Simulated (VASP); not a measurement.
# PbO2: X-ray absorption with a core hole

What does the core hole do to the absorption edge in PbO2? The cell has space group Fm-3m, a computed entry that need not be the common form of this compound. The start is a computed cell from the Materials Project.

Calculated with VASP 6.6.1; LDA; plane waves and PAW (O, Pb_d, O), in the first sound run; inputs show where later runs differ.

## Step 1: The starting structure

The structure is cubic, space group Fm-3m (No. 225). Conventional cell: a = 5.404 Å, b = 5.404 Å, c = 5.404 Å, α = 90.00°, β = 90.00°, γ = 90.00°. Nearest to O lie 4 Pb at 2.34 Å. Pb has 8 O at 2.34 Å nearest. Farther neighbours and most contacts between anions are not listed.

## Step 2: Supercell without a hole

The cell without a hole gives, with ICORELEVEL = 1, the Kohn-Sham core levels of the initial state. It is a supercell, which puts a hole 5.4 Å from its nearest image.

The input, INCAR:

```
SYSTEM = PbO2
PREC = Accurate
ENCUT = 400
EDIFF = 1E-05
NELM = 100
ISMEAR = 0
SIGMA = 0.05
LREAL = .FALSE.
ALGO = Normal
GGA = CA
NBANDS = 64
LWAVE = .FALSE.
LCHARG = .FALSE.
KPAR = 2
NCORE = 4
ICORELEVEL = 1
```

The input, POSCAR:

```
PbO2
1.0
    0.0000000000      0.0000000000      5.4039840000
    5.4039840000      0.0000000000      0.0000000000
    0.0000000000      5.4039840000      0.0000000000
O Pb O
1 4 7
Direct
    0.7500000000      0.7500000000      0.7500000000
    0.0000000000      0.0000000000      0.0000000000
    0.0000000000      0.5000000000      0.5000000000
    0.5000000000      0.5000000000      0.0000000000
    0.5000000000      0.0000000000      0.5000000000
    0.7500000000      0.2500000000      0.2500000000
    0.2500000000      0.2500000000      0.7500000000
    0.2500000000      0.7500000000      0.2500000000
    0.2500000000      0.2500000000      0.2500000000
    0.2500000000      0.7500000000      0.7500000000
    0.7500000000      0.7500000000      0.2500000000
    0.7500000000      0.2500000000      0.7500000000
```

The input, KPOINTS:

```
Automatic mesh
0
Gamma
3 3 3
0 0 0
```

Potentials, in the order of the species: O, Pb_d and O (PBE family, release 64).

The run is started by

```
$ mpirun -np 8 vasp_std
```

Output:

```text
[banner, memory and clock lines left out]
running    8 mpi-ranks, on    1 nodes
 distrk:  each k-point on    4 cores,    2 groups
 distr:  one band on    4 cores,    1 groups

 POSCAR found type information on POSCAR O PbO
 POSCAR found :  3 types and      12 ions
|                                                                             |
|               ----> ADVICE to this user running VASP <----                  |
|                                                                             |
|     You enforced a specific xc type in the INCAR file but a different       |
|     [... a line on the potential file left out ...]
|     I HOPE YOU KNOW WHAT YOU ARE DOING!                                     |
|                                                                             |

 LDA part: xc-table for (Slater(with rela. corr.)+CA(PZ))
 , standard interpolation
 POSCAR, INCAR and KPOINTS ok, starting setup
 FFT: planning ... GRIDC
 FFT: planning ... GRID_SOFT
 FFT: planning ... GRID
 WAVECAR not read
 entering main loop
       N       E                     dE             d eps       ncg     rms          rms(c)
DAV:   1     0.142258650624E+04    0.14226E+04   -0.42444E+04   512   0.169E+03
DAV:   2     0.168077900466E+03   -0.12545E+04   -0.12002E+04   576   0.533E+02
DAV:   3    -0.674225583338E+02   -0.23550E+03   -0.22783E+03   672   0.253E+02
DAV:   4    -0.818900906202E+02   -0.14468E+02   -0.14362E+02   680   0.684E+01
DAV:   5    -0.821738023034E+02   -0.28371E+00   -0.28348E+00   632   0.944E+00    0.167E+01
DAV:   6    -0.726172605579E+02    0.95565E+01   -0.35842E+01   712   0.497E+01    0.552E+00
DAV:   7    -0.726136559907E+02    0.36046E-02   -0.32946E+00   552   0.872E+00    0.342E+00
DAV:   8    -0.725267258730E+02    0.86930E-01   -0.91167E-01   760   0.573E+00    0.159E+00
DAV:   9    -0.724719509331E+02    0.54775E-01   -0.21157E-01   728   0.398E+00    0.161E-01
DAV:  10    -0.724742008033E+02   -0.22499E-02   -0.23979E-02   584   0.636E-01    0.139E-01
DAV:  11    -0.724741361202E+02    0.64683E-04   -0.12938E-03   704   0.427E-01    0.375E-02
DAV:  12    -0.724741543747E+02   -0.18254E-04   -0.24669E-04   688   0.977E-02    0.206E-02
DAV:  13    -0.724741550312E+02   -0.65656E-06   -0.31418E-05   408   0.676E-02
   1 F= -.72474155E+02 E0= -.72471746E+02  d E =-.481817E-02
```

Run time: 3 s. Hardware: 8 MPI ranks of AMD EPYC 9R45, shared host; peak memory 0.91 GiB; 19 s of CPU time.

Lines that name or quote the potential files are left out of all logs, and their timing lines are given in words.

From OUTCAR (step 2):

```text
ion  position               nearest neighbor table
   1  0.750  0.750  0.750-   2 2.34   3 2.34   4 2.34   5 2.34
   2  0.000  0.000  0.000-   1 2.34   6 2.34   7 2.34   8 2.34   9 2.34  10 2.34  11 2.34  12 2.34
                             4 3.82   5 3.82   3 3.82   3 3.82   5 3.82   3 3.82   4 3.82   3 3.82
   3  0.000  0.500  0.500-   1 2.34   6 2.34   7 2.34   8 2.34   9 2.34  10 2.34  11 2.34  12 2.34
                             4 3.82   5 3.82   2 3.82   2 3.82   4 3.82   2 3.82   5 3.82   2 3.82
   4  0.500  0.500  0.000-   1 2.34   6 2.34   7 2.34   8 2.34   9 2.34  10 2.34  11 2.34  12 2.34
                             3 3.82   5 3.82   2 3.82   3 3.82   5 3.82   2 3.82   5 3.82   5 3.82
   5  0.500  0.000  0.500-   1 2.34   6 2.34   7 2.34   8 2.34   9 2.34  10 2.34  11 2.34  12 2.34
                             3 3.82   4 3.82   2 3.82   2 3.82   4 3.82   3 3.82   4 3.82   4 3.82
   6  0.750  0.250  0.250-   2 2.34   3 2.34   4 2.34   5 2.34
   7  0.250  0.250  0.750-   2 2.34   3 2.34   4 2.34   5 2.34
   8  0.250  0.750  0.250-   2 2.34   3 2.34   4 2.34   5 2.34
   9  0.250  0.250  0.250-   2 2.34   3 2.34   4 2.34   5 2.34
  10  0.250  0.750  0.750-   2 2.34   3 2.34   4 2.34   5 2.34
  11  0.750  0.750  0.250-   2 2.34   3 2.34   4 2.34   5 2.34
  12  0.750  0.250  0.750-   2 2.34   3 2.34   4 2.34   5 2.34

  LATTYP: Found a simple cubic cell.
 ALAT       =     5.4039840000

 Subroutine GETGRP returns: Found 24 space group operations
 (whereof  6 operations were pure point group operations)

The static configuration has the point symmetry C_3v.
 The point group associated with its full space group is T_d .

 Found      4 irreducible k-points:

   k-points           NKPTS =      4   k-points in BZ     NKDIM =      4   number of bands    NBANDS=     64

   dimension x,y,z NGX =    36 NGY =   36 NGZ =   36
   dimension x,y,z NGXF=    72 NGYF=   72 NGZF=   72

   ENCUT  =  400.0 eV  29.40 Ry    5.42 a.u.   8.81  8.81  8.81*2*pi/ulx,y,z

   NELECT =     104.0000    total number of electrons

 k-points in reciprocal lattice and weights: Automatic mesh
   0.00000000  0.00000000  0.00000000       0.037
   0.33333333  0.00000000  0.00000000       0.222
   0.33333333  0.33333333  0.00000000       0.444
   0.33333333  0.33333333  0.33333333       0.296

 the core state eigenenergies are
   1-  1s   -499.7814
   2-  1s -88081.1446  2s -15742.5504  2p -13497.3149  3s  -3770.7885  3p  -3127.3254
       3d  -2472.3746  4s   -845.2823  4p   -634.4846  4d   -390.8663  4f   -121.8943
       5s   -133.0033  5p    -74.6840
   3-  1s -88081.1446  2s -15742.5504  2p -13497.3149  3s  -3770.7885  3p  -3127.3254
       3d  -2472.3746  4s   -845.2823  4p   -634.4846  4d   -390.8663  4f   -121.8943
       5s   -133.0033  5p    -74.6840
   4-  1s -88081.1446  2s -15742.5504  2p -13497.3149  3s  -3770.7885  3p  -3127.3254
       3d  -2472.3746  4s   -845.2823  4p   -634.4846  4d   -390.8663  4f   -121.8943
       5s   -133.0033  5p    -74.6840
   5-  1s -88081.1446  2s -15742.5504  2p -13497.3149  3s  -3770.7885  3p  -3127.3254
       3d  -2472.3746  4s   -845.2823  4p   -634.4846  4d   -390.8663  4f   -121.8943
       5s   -133.0033  5p    -74.6840
   6-  1s   -499.7826
   7-  1s   -499.7826
   8-  1s   -499.7826
   9-  1s   -499.7790
  10-  1s   -499.7835
  11-  1s   -499.7835
  12-  1s   -499.7835

 E-fermi :   5.3133

 k-point     1 :       0.0000    0.0000    0.0000
  band No.  band energies     occupation
    ...
     49       5.1347      2.00000
     50       5.1347      2.00000
     51       5.1353      2.00000
     52       5.1353      2.00000
     53       5.1353      2.00000
     54       6.8466      0.00000
     55       6.8466      0.00000
     56       6.8466      0.00000
     57      11.3198      0.00000
     58      11.3198      0.00000
    ...

 k-point     2 :       0.3333    0.0000    0.0000
  band No.  band energies     occupation
    ...
     48       4.9037      2.00000
     49       4.9260      2.00000
     50       4.9260      2.00000
     51       5.2644      1.83333
     52       5.2644      1.83333
     53       5.5534      0.00000
     54       6.6621      0.00000
     55       7.2983      0.00000
     56       7.2983      0.00000
     57      10.5704      0.00000
    ...

 k-point     3 :       0.3333    0.3333    0.0000
  band No.  band energies     occupation
    ...
     48       4.5571      2.00000
     49       4.6260      2.00000
     50       4.9591      2.00000
     51       4.9597      2.00000
     52       5.0062      2.00000
     53       6.6005      0.00000
     54       7.2420      0.00000
     55       7.2421      0.00000
     56       7.5017      0.00000
     57      11.5283      0.00000
    ...

  Total      -15.6135657    -15.6135657    -15.6135657     -0.0000000     -0.0000000     -0.0000000
  in kB     -158.5150546   -158.5150546   -158.5150546     -0.0000000     -0.0000000     -0.0000000
  external PRESSURE =    -158.5150546 kB  Pullay stress =       0.0000000 kB

  energy-cutoff  :      400.00
  volume of cell :      157.81
      direct lattice vectors                 reciprocal lattice vectors
     0.000000000  0.000000000  5.403984000     0.000000000  0.000000000  0.185048660
     5.403984000  0.000000000  0.000000000     0.185048660  0.000000000  0.000000000
     0.000000000  5.403984000  0.000000000     0.000000000  0.185048660  0.000000000

 POSITION                                       TOTAL-FORCE (eV/Angst)
 -----------------------------------------------------------------------------------
      4.05299      4.05299      4.05299         0.000000      0.000000      0.000000
      0.00000      0.00000      0.00000        -0.000105     -0.000105     -0.000105
      2.70199      2.70199      0.00000         0.000105      0.000105     -0.000105
      2.70199      0.00000      2.70199         0.000105     -0.000105      0.000105
      0.00000      2.70199      2.70199        -0.000105      0.000105      0.000105
      1.35100      1.35100      4.05299         0.000000      0.000000      0.000000
      1.35100      4.05299      1.35100         0.000000     -0.000000      0.000000
      4.05299      1.35100      1.35100         0.000000     -0.000000      0.000000
      1.35100      1.35100      1.35100         0.000000      0.000000      0.000000
      4.05299      4.05299      1.35100         0.000000     -0.000000      0.000000
      4.05299      1.35100      4.05299         0.000000     -0.000000      0.000000
      1.35100      4.05299      4.05299         0.000000     -0.000000      0.000000
 -----------------------------------------------------------------------------------
    total drift:                                0.000000      0.000000      0.000000

  FREE ENERGIE OF THE ION-ELECTRON SYSTEM (eV)
  ---------------------------------------------------
  free  energy   TOTEN  =       -72.4741550312 eV

  energy  without entropy=      -72.4693368605  energy(sigma->0) =      -72.47174595

[... 1 further part left out ...]
```

The k-mesh is coarse for a metal. These are scalar-relativistic Kohn-Sham levels of the ground state, with no core hole, so they are not binding energies. The PAW data sets were made with PBE, though LDA sets exist; this is a small mismatch.

This step gave:

```
free energy (TOTEN)     : -72.4742 eV
energy at zero smearing : -72.4717 eV
Fermi energy            : 5.313 eV
pressure                : -15.85 GPa
```

The two shallowest core shells, for the first atom of each element alone. Core levels, by row:

| atom | shell | level below the Fermi level (eV) |
| --- | --- | --- |
| O1 | 1s | 505.1 |
| Pb2 | 4f | 127.2 |
| Pb2 | 5p | 80 |
| O9 | 1s | 505.1 |

[end of part 1 of 2]

[Lines on the potential files, build, host, timing and source positions are cut from VASP's logs without a mark.]

[Logs are printed without paths, hosts, clocks, repeated set-up lines and the standing remarks that a program may print on its own settings, such as how far it seeks lower states.]

[Hosts, paths, dates, database ids (printed as entryN), source tags and the programs' standing remarks are cut or masked in the printed files.]
